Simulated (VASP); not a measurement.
# RPA total energies of TiSe2, part 4 of 6

How do cheaper functionals compare with the RPA for TiSe2, and at what cost? The scan starts from a database cell, scaled to the smallest volume of the series. The cell is of the CdI2 type, one of the forms listed for this formula. The start is a cell from a database of measured crystal structures.

VASP 6.6.1, plane waves and PAW; the level of theory is named at each step.

Still holding for the runs below: This run has no spin polarisation, although Ti can carry a moment.

So far. Step 15 (Exact exchange, volume ratio 1): The Hartree-Fock energy on these orbitals is -12.8665 eV an atom. Step 16 (Empty bands, volume ratio 1): WAVECAR now holds 1284 bands for 24 electrons.

## Step 17: RPA correlation, volume ratio 1

This step: RPA correlation on PBE orbitals, no spin polarisation; plane waves and PAW (Se_GW, Ti_sv_GW) (VASP 6.6.1).

RPA correlation at this point.

INCAR reads:

```
SYSTEM = TiSe2
PREC = Accurate
ENCUT = 430
ISMEAR = 0
SIGMA = 0.05
LREAL = .FALSE.
GGA = PE
NBANDS = 1284
ALGO = ACFDT
ENCUTGW = 200
NOMEGA = 16
PRECFOCK = Fast
LWAVE = .FALSE.
LCHARG = .FALSE.
```

POSCAR reads:

```
TiSe2
1.0
    3.5360000000      0.0000000000      0.0000000000
   -1.7680000000      3.0622658278      0.0000000000
    0.0000000000      0.0000000000      6.0040000000
Se Ti
2 1
Direct
    0.6666666667      0.3333333333      0.7448000000
    0.3333333333      0.6666666667      0.2552000000
    0.0000000000      0.0000000000      0.0000000000
```

KPOINTS reads:

```
Automatic mesh
0
Gamma
5 5 3
0 0 0
```

PAW data sets: Se_GW and Ti_sv_GW (PBE family, release 64).

Launch:

```sh
> mpirun -np 4 vasp_std
```

The program printed:

```text
[banner, memory and clock lines left out]
running    4 mpi-ranks, on    1 nodes
[...]
LDA part: xc-table for (Slater+PW92), standard interpolation
 found WAVECAR, reading the header
 POSCAR, INCAR and KPOINTS ok, starting setup
[...]
reading WAVECAR
 the WAVECAR file was read successfully
 initial charge from wavefunction
 available memory per node:     70.67 GB, setting MAXMEM to     72361

 The Fermi energy was updated, please check that it is located mid-gap
 values below the HOMO (VB) or above the LUMO (CB) will cause erroneous energies
 E-fermi :   4.8891

 [... a notice as in an earlier step ...]

 set NWRITE>2 for more details about minimax calculation
 number of imaginary grid points requested:      16
 number of distinct grids requested:  1
 quadrature errors minimized for energies in [ 0.365E-01, 0.471E+03 ]
 bosonic grid (T=0, re) determined with error: 0.3423E-05
 bosonic grid (re): 0.3423E-05
       0.0088       0.0288       0.0567       0.1007       0.1753
[...]
NQ=   6    0.0000    0.0000    0.3333,
|.........|.........|.........|.........
 performed     111372000 updates of chi_q(r,r)
 total number of BLAS operations     152157.98 Gflops
NQ=   7    0.2000    0.0000    0.3333,
|.........|.........|.........|.........
 performed     129934000 updates of chi_q(r,r)
 total number of BLAS operations     177364.78 Gflops
NQ=   8    0.0000    0.2000    0.3333,
|.........|.........|.........|.........
 performed     148496000 updates of chi_q(r,r)
 total number of BLAS operations     202571.59 Gflops
NQ=   9    0.4000   -0.0000    0.3333,
|.........|.........|.........|.........
 performed     167058000 updates of chi_q(r,r)
 total number of BLAS operations     229142.51 Gflops
NQ=  10    0.0000    0.4000    0.3333,
|.........|.........|.........|.........
 performed     185620000 updates of chi_q(r,r)
 total number of BLAS operations     255713.44 Gflops
NQ=  11    0.2000    0.2000    0.3333,
|.........|.........|.........|.........
 performed     204182000 updates of chi_q(r,r)
 total number of BLAS operations     281412.08 Gflops
NQ=  12    0.4000    0.2000    0.3333,
|.........|.........|.........|.........
 performed     222744000 updates of chi_q(r,r)
 total number of BLAS operations     307482.70 Gflops
 entering main loop
```

The job ended after 33 min (4 MPI ranks of Intel Xeon 6975P-C (Granite Rapids), shared host; peak memory 3 GiB).

OUTCAR, selected parts (step 17):

```text
      cutoff energy     smooth cutoff   RPA   correlation   Hartree contr. to MP2
---------------------------------------------------------------------------------
            200.000           160.000      -36.1328073650      -76.8429299249
            190.476           152.381      -35.7889357858      -76.4148200365
            181.406           145.125      -35.4334265934      -75.9672938086
            172.768           138.214      -35.0678743760      -75.5019497508
            164.541           131.632      -34.6894153879      -75.0146744506
            156.705           125.364      -34.3028339165      -74.5112125058
            149.243           119.394      -33.9040445169      -73.9856325411
            142.136           113.709      -33.4960134087      -73.4417725542
  linear regression

[... 2 parts as in an earlier step ...]

[... 2 further parts left out ...]
[key lines of the parts left out:]
E-fermi :   4.8891
```

Extrapolated by the program to an infinite response cutoff, the correlation energy is -13.338 eV an atom, +17 meV against the point before.

## Step 18: Orbitals for comparison: HSE06, volume ratio 1

This step: PBE, no spin polarisation; plane waves and PAW (Se_GW, Ti_sv_GW) (VASP 6.6.1).

Starting orbitals, as before.

INCAR reads:

```
SYSTEM = TiSe2
PREC = Accurate
ENCUT = 430
EDIFF = 1E-05
NELM = 100
ISMEAR = 0
SIGMA = 0.05
LREAL = .FALSE.
ALGO = Normal
GGA = PE
NBANDS = 18
LORBIT = 11
LWAVE = .TRUE.
LCHARG = .FALSE.
KPAR = 4
```

POSCAR is that of step 17.

KPOINTS is that of step 17.

Launch:

```sh
> mpirun -np 4 vasp_std
```

The program printed:

```text
[... set-up lines as in an earlier step ...]
 entering main loop
       N       E                     dE             d eps       ncg     rms          rms(c)
[... 13 cycles as in an earlier step ...]
DAV:  14    -0.203645273778E+02    0.69182E-05   -0.51493E-05   478   0.100E-01
   1 F= -.20364527E+02 E0= -.20363743E+02  d E =-.156969E-02
 writing wavefunctions
```

Elapsed: 3 s, on 4 MPI ranks; peak memory 0.64 GiB.

Parts of OUTCAR (step 18):

```text
  Total        0.1929083      0.1929083      1.0811853      0.0000000      0.0000000      0.0000000
  in kB        4.7540699      4.7540699     26.6449485      0.0000000      0.0000000      0.0000000
  external PRESSURE =      12.0510294 kB  Pullay stress =       0.0000000 kB

 POSITION                                       TOTAL-FORCE (eV/Angst)
 -----------------------------------------------------------------------------------
      1.76800      1.02076      4.47178         0.000000     -0.000000     -0.144627
     -0.00000      2.04151      1.53222         0.000000      0.000000      0.144627
      0.00000      0.00000      0.00000        -0.000000      0.000000      0.000000
 -----------------------------------------------------------------------------------
    total drift:                               -0.000000     -0.000000      0.000000

  FREE ENERGIE OF THE ION-ELECTRON SYSTEM (eV)
  ---------------------------------------------------
  free  energy   TOTEN  =       -20.3645273778 eV

  energy  without entropy=      -20.3629576844  energy(sigma->0) =      -20.36374253

[... 2 parts as in an earlier step ...]

[... 1 further part left out ...]
[key lines of the parts left out:]
E-fermi :   4.8521
```

The run ends at a pressure of 1.21 GPa, with forces up to 0.14 eV/Å.

## Step 19: Comparison: HSE06, volume ratio 1

This step: HSE06, no spin polarisation; plane waves and PAW (Se_GW, Ti_sv_GW) (VASP 6.6.1).

The comparison at this point.

INCAR reads:

```
SYSTEM = TiSe2
PREC = Accurate
ENCUT = 430
EDIFF = 1E-06
NELM = 100
ISMEAR = 0
SIGMA = 0.05
LREAL = .FALSE.
ALGO = Normal
LHFCALC = .TRUE.
AEXX = 0.25
GGA = PE
HFSCREEN = 0.2
LASPH = .TRUE.
NBANDS = 18
PRECFOCK = Fast
LWAVE = .FALSE.
LCHARG = .FALSE.
KPAR = 4
```

POSCAR is that of step 18.

KPOINTS is that of step 18.

The WAVECAR or CHGCAR of an earlier step is read.

Launch:

```sh
> mpirun -np 4 vasp_std
```

The program printed:

```text
[... set-up lines as in an earlier step ...]
 entering main loop
       N       E                     dE             d eps       ncg     rms          rms(c)
DAV:   1    -0.244987984083E+02   -0.24499E+02   -0.23913E+00   658   0.245E+01    0.306E+00
DAV:   2    -0.242342265833E+02    0.26457E+00   -0.19252E+00   594   0.205E+01    0.165E+00
DAV:   3    -0.242406828669E+02   -0.64563E-02   -0.27606E-01   608   0.935E+00    0.422E-01
DAV:   4    -0.242576148921E+02   -0.16932E-01   -0.14927E-02   684   0.117E+00    0.368E-01
[...]
DAV:  10    -0.242553509594E+02   -0.56446E-05   -0.99863E-06   694   0.314E-02    0.122E-02
DAV:  11    -0.242553500187E+02    0.94069E-06   -0.10920E-05   590   0.486E-02    0.799E-03
DAV:  12    -0.242553499988E+02    0.19907E-07   -0.11975E-06   282   0.219E-02
   1 F= -.24255350E+02 E0= -.24254274E+02  d E =-.215211E-02
```

Elapsed: 2 min, on 4 MPI ranks; peak memory 1.1 GiB; 7.8 min of CPU time.

From OUTCAR (step 19):

```text
 POSITION                                       TOTAL-FORCE (eV/Angst)
 -----------------------------------------------------------------------------------
      1.76800      1.02076      4.47178        -0.000000      0.000000      0.308711
     -0.00000      2.04151      1.53222         0.000000      0.000000     -0.308711
      0.00000      0.00000      0.00000        -0.000000      0.000000     -0.000000
 -----------------------------------------------------------------------------------
    total drift:                               -0.000001     -0.000003      0.000001

  FREE ENERGIE OF THE ION-ELECTRON SYSTEM (eV)
  ---------------------------------------------------
  free  energy   TOTEN  =       -24.2553499988 eV

  energy  without entropy=      -24.2531978853  energy(sigma->0) =      -24.25427394

[... 2 parts as in an earlier step ...]

[... 1 further part left out ...]
[key lines of the parts left out:]
E-fermi :   4.9161
```

Its energy is -8.0848 eV an atom, on a zero of its own.

## Step 20: Orbitals, volume ratio 1.03

This step: PBE, no spin polarisation; plane waves and PAW (Se_GW, Ti_sv_GW) (VASP 6.6.1).

The same chain follows at a volume ratio of 1.03.

INCAR reads:

```
SYSTEM = TiSe2
PREC = Accurate
ENCUT = 430
EDIFF = 1E-08
NELM = 100
ISMEAR = 0
SIGMA = 0.05
LREAL = .FALSE.
ALGO = Normal
GGA = PE
NBANDS = 18
LORBIT = 11
LWAVE = .TRUE.
LCHARG = .FALSE.
KPAR = 4
```

POSCAR reads:

```
TiSe2
1.0
    3.5710121780      0.0000000000      0.0000000000
   -1.7855060890      3.0925872634      0.0000000000
    0.0000000000      0.0000000000      6.0634494108
Se Ti
2 1
Direct
    0.6666666667      0.3333333333      0.7448000000
    0.3333333333      0.6666666667      0.2552000000
    0.0000000000      0.0000000000      0.0000000000
```

KPOINTS is that of step 19.

Launch:

```sh
> mpirun -np 4 vasp_std
```

The program printed:

```text
[... set-up lines as in an earlier step ...]
 entering main loop
       N       E                     dE             d eps       ncg     rms          rms(c)
DAV:   1     0.190536535937E+03    0.19054E+03   -0.10281E+04   480   0.110E+03
DAV:   2    -0.749428069601E+01   -0.19803E+03   -0.19175E+03   694   0.470E+02
DAV:   3    -0.257362967754E+02   -0.18242E+02   -0.17982E+02   732   0.131E+02
DAV:   4    -0.260944878290E+02   -0.35819E+00   -0.35713E+00   696   0.160E+01
[...]
DAV:  17    -0.203667053672E+02    0.74269E-08   -0.12269E-07   664   0.257E-03    0.178E-04
DAV:  18    -0.203667053971E+02   -0.29880E-07   -0.27935E-09   360   0.574E-04    0.108E-04
DAV:  19    -0.203667053953E+02    0.17808E-08   -0.41370E-09   336   0.740E-04
   1 F= -.20366705E+02 E0= -.20365892E+02  d E =-.162632E-02
 writing wavefunctions
```

The job ended after 3.8 s (4 MPI ranks; peak memory 0.64 GiB; 13 s of CPU time).

OUTCAR, selected parts (step 20):

```text
  Total       -0.7801184     -0.7801184      0.0857153      0.0000000      0.0000000      0.0000000
  in kB      -18.6654316    -18.6654316      2.0508595      0.0000000      0.0000000      0.0000000
  external PRESSURE =     -11.7600012 kB  Pullay stress =       0.0000000 kB

 POSITION                                       TOTAL-FORCE (eV/Angst)
 -----------------------------------------------------------------------------------
      1.78551      1.03086      4.51606        -0.000000      0.000000      0.139921
     -0.00000      2.06172      1.54739         0.000000      0.000000     -0.139921
      0.00000      0.00000      0.00000         0.000000      0.000000      0.000000
 -----------------------------------------------------------------------------------
    total drift:                               -0.000000     -0.000000      0.000000

  FREE ENERGIE OF THE ION-ELECTRON SYSTEM (eV)
  ---------------------------------------------------
  free  energy   TOTEN  =       -20.3667053953 eV

  energy  without entropy=      -20.3650790758  energy(sigma->0) =      -20.36589224

[... 1 part as in an earlier step ...]

[... 2 further parts left out ...]
[key lines of the parts left out:]
E-fermi :   4.5597
```

The run ends at a pressure of -1.18 GPa, with forces up to 0.14 eV/Å.

## Step 21: Exact exchange, volume ratio 1.03

This step: Hartree-Fock energy on PBE orbitals, no spin polarisation; plane waves and PAW (Se_GW, Ti_sv_GW) (VASP 6.6.1).

Exact exchange at this point.

INCAR reads:

```
SYSTEM = TiSe2
PREC = Accurate
ENCUT = 430
ISMEAR = 0
SIGMA = 0.05
LREAL = .FALSE.
GGA = PE
NBANDS = 18
ALGO = Eigenval
NELM = 1
LHFCALC = .TRUE.
AEXX = 1
ALDAC = 0
AGGAC = 0
PRECFOCK = Normal
LWAVE = .FALSE.
LCHARG = .FALSE.
```

POSCAR is that of step 20.

KPOINTS is that of step 20.

The WAVECAR or CHGCAR of an earlier step is read.

Launch:

```sh
> mpirun -np 4 vasp_std
```

The program printed:

```text
[... set-up lines as in an earlier step ...]
 entering main loop
       N       E                     dE             d eps       ncg     rms          rms(c)
EIG:   1    -0.386203272776E+02   -0.38620E+02    0.00000E+00     0   0.000E+00
   1 F= -.38620327E+02 E0= -.38619514E+02  d E =-.162632E-02
```

Elapsed: 46 s, on 4 MPI ranks; peak memory 0.51 GiB.

OUTCAR, selected parts (step 21):

```text
 POSITION                                       TOTAL-FORCE (eV/Angst)
 -----------------------------------------------------------------------------------
      1.78551      1.03086      4.51606        -0.000000     -0.000000      0.839086
     -0.00000      2.06172      1.54739         0.000000      0.000000     -0.839086
      0.00000      0.00000      0.00000        -0.000000      0.000000      0.000000
 -----------------------------------------------------------------------------------
    total drift:                               -0.000000     -0.000000      0.000000

  FREE ENERGIE OF THE ION-ELECTRON SYSTEM (eV)
  ---------------------------------------------------
  free  energy   TOTEN  =       -38.6203272776 eV

  energy  without entropy=      -38.6187009580  energy(sigma->0) =      -38.61951412

[... 2 parts as in an earlier step ...]

[... 1 further part left out ...]
[key lines of the parts left out:]
E-fermi :   4.5597
```

The Hartree-Fock energy on these orbitals is -12.8734 eV an atom.

## Step 22: Empty bands, volume ratio 1.03

This step: PBE, no spin polarisation; plane waves and PAW (Se_GW, Ti_sv_GW) (VASP 6.6.1).

The empty bands are made again, for the run that follows.

INCAR reads:

```
SYSTEM = TiSe2
PREC = Accurate
ENCUT = 430
ISMEAR = 0
SIGMA = 0.05
LREAL = .FALSE.
GGA = PE
NBANDS = 1312
ALGO = Exact
NELM = 1
LWAVE = .TRUE.
LCHARG = .FALSE.
```

POSCAR is that of step 21.

KPOINTS is that of step 21.

Launch:

```sh
> mpirun -np 4 vasp_std
```

The program printed:

```text
[banner, memory and clock lines left out]
running    4 mpi-ranks, on    1 nodes
[...]
LDA part: xc-table for (Slater+PW92), standard interpolation
 found WAVECAR, reading the header
  number of bands has changed, file:    18 present:  1312
  trying to continue reading WAVECAR, but it might fail
 POSCAR, INCAR and KPOINTS ok, starting setup
[...]
reading WAVECAR
 random initialization beyond band           18
 the WAVECAR file was read successfully
 initial charge from wavefunction
 entering main loop
       N       E                     dE             d eps       ncg     rms          rms(c)
DIA:   1    -0.203667053987E+02   -0.20367E+02    0.00000E+00     0   0.000E+00
   1 F= -.20366705E+02 E0= -.20365892E+02  d E =-.162623E-02
 writing wavefunctions
```

Elapsed: 17 s, on 4 MPI ranks; peak memory 1.4 GiB.

Parts of OUTCAR (step 22):

```text
  Total       -0.7788565     -0.7788565      0.0879148      0.0000000      0.0000000      0.0000000
  in kB      -18.6352405    -18.6352405      2.1034854      0.0000000      0.0000000      0.0000000
  external PRESSURE =     -11.7223318 kB  Pullay stress =       0.0000000 kB

 POSITION                                       TOTAL-FORCE (eV/Angst)
 -----------------------------------------------------------------------------------
      1.78551      1.03086      4.51606         0.000000      0.000000      0.139971
     -0.00000      2.06172      1.54739        -0.000000      0.000000     -0.139971
      0.00000      0.00000      0.00000        -0.000000      0.000000      0.000000
 -----------------------------------------------------------------------------------
    total drift:                               -0.000000     -0.000000      0.000000

  FREE ENERGIE OF THE ION-ELECTRON SYSTEM (eV)
  ---------------------------------------------------
  free  energy   TOTEN  =       -20.3667053987 eV

  energy  without entropy=      -20.3650791729  energy(sigma->0) =      -20.36589229

[... 1 part as in an earlier step ...]

[... 2 further parts left out ...]
[key lines of the parts left out:]
E-fermi :   4.5596
```

WAVECAR now holds 1312 bands for 24 electrons.

## Step 23: RPA correlation, volume ratio 1.03

This step: RPA correlation on PBE orbitals, no spin polarisation; plane waves and PAW (Se_GW, Ti_sv_GW) (VASP 6.6.1).

RPA correlation at this point.

INCAR reads:

```
SYSTEM = TiSe2
PREC = Accurate
ENCUT = 430
ISMEAR = 0
SIGMA = 0.05
LREAL = .FALSE.
GGA = PE
NBANDS = 1312
ALGO = ACFDT
ENCUTGW = 200
NOMEGA = 16
PRECFOCK = Fast
LWAVE = .FALSE.
LCHARG = .FALSE.
```

POSCAR is that of step 22.

KPOINTS is that of step 22.

Launch:

```sh
> mpirun -np 4 vasp_std
```

The program printed:

```text
[banner, memory and clock lines left out]
running    4 mpi-ranks, on    1 nodes
[...]
LDA part: xc-table for (Slater+PW92), standard interpolation
 found WAVECAR, reading the header
 POSCAR, INCAR and KPOINTS ok, starting setup
[...]
reading WAVECAR
 the WAVECAR file was read successfully
 initial charge from wavefunction
 available memory per node:     65.46 GB, setting MAXMEM to     67030

 The Fermi energy was updated, please check that it is located mid-gap
 values below the HOMO (VB) or above the LUMO (CB) will cause erroneous energies
 E-fermi :   4.5973

 [... a notice as in an earlier step ...]

 set NWRITE>2 for more details about minimax calculation
 number of imaginary grid points requested:      16
 number of distinct grids requested:  1
 quadrature errors minimized for energies in [ 0.318E-01, 0.475E+03 ]
 bosonic grid (T=0, re) determined with error: 0.4386E-05
 bosonic grid (re): 0.4386E-05
       0.0077       0.0253       0.0497       0.0886       0.1547
[...]
NQ=   6    0.0000    0.0000    0.3333,
|.........|.........|.........|.........
 performed     113821000 updates of chi_q(r,r)
 total number of BLAS operations     164447.43 Gflops
NQ=   7    0.2000    0.0000    0.3333,
|.........|.........|.........|.........
 performed     132791000 updates of chi_q(r,r)
 total number of BLAS operations     191731.60 Gflops
NQ=   8    0.0000    0.2000    0.3333,
|.........|.........|.........|.........
 performed     151761000 updates of chi_q(r,r)
 total number of BLAS operations     219015.76 Gflops
NQ=   9    0.4000    0.0000    0.3333,
|.........|.........|.........|.........
 performed     170732000 updates of chi_q(r,r)
 total number of BLAS operations     247998.83 Gflops
NQ=  10    0.0000    0.4000    0.3333,
|.........|.........|.........|.........
 performed     189703000 updates of chi_q(r,r)
 total number of BLAS operations     276981.90 Gflops
NQ=  11    0.2000    0.2000    0.3333,
|.........|.........|.........|.........
 performed     208673000 updates of chi_q(r,r)
 total number of BLAS operations     305305.37 Gflops
NQ=  12    0.4000    0.2000    0.3333,
|.........|.........|.........|.........
 performed     227643000 updates of chi_q(r,r)
 total number of BLAS operations     333497.86 Gflops
 entering main loop
```

It took 38 min on 4 MPI ranks; peak memory 3.1 GiB.

OUTCAR, selected parts (step 23):

```text
      cutoff energy     smooth cutoff   RPA   correlation   Hartree contr. to MP2
---------------------------------------------------------------------------------
            200.000           160.000      -36.0961798787      -77.4795612785
            190.476           152.381      -35.7532592379      -77.0523572271
            181.406           145.125      -35.3980456185      -76.6048551345
            172.768           138.214      -35.0323053434      -76.1389202525
            164.541           131.632      -34.6555415046      -75.6534080826
            156.705           125.364      -34.2682368291      -75.1485938821
            149.243           119.394      -33.8714824715      -74.6251793500
            142.136           113.709      -33.4635970289      -74.0807814940
  linear regression

[... 2 parts as in an earlier step ...]

[... 2 further parts left out ...]
[key lines of the parts left out:]
E-fermi :   4.5973
```

Extrapolated by the program to an infinite response cutoff, the correlation energy is -13.324 eV an atom, +14 meV against the point before.

(Part 4 of 6 ends here.)

[Lines on the potential files, build, host, timing and source positions are cut from VASP's logs without a mark.]

[Logs are printed without paths, hosts, clocks, repeated set-up lines and the standing remarks that a program may print on its own settings, such as how far it seeks lower states.]

[Hosts, paths, dates, database ids (printed as entryN), source tags and the programs' standing remarks are cut or masked in the printed files.]

[Pressures printed for these runs are not shown converged in the cutoff: they can be off by several GPa and have the wrong sign.]
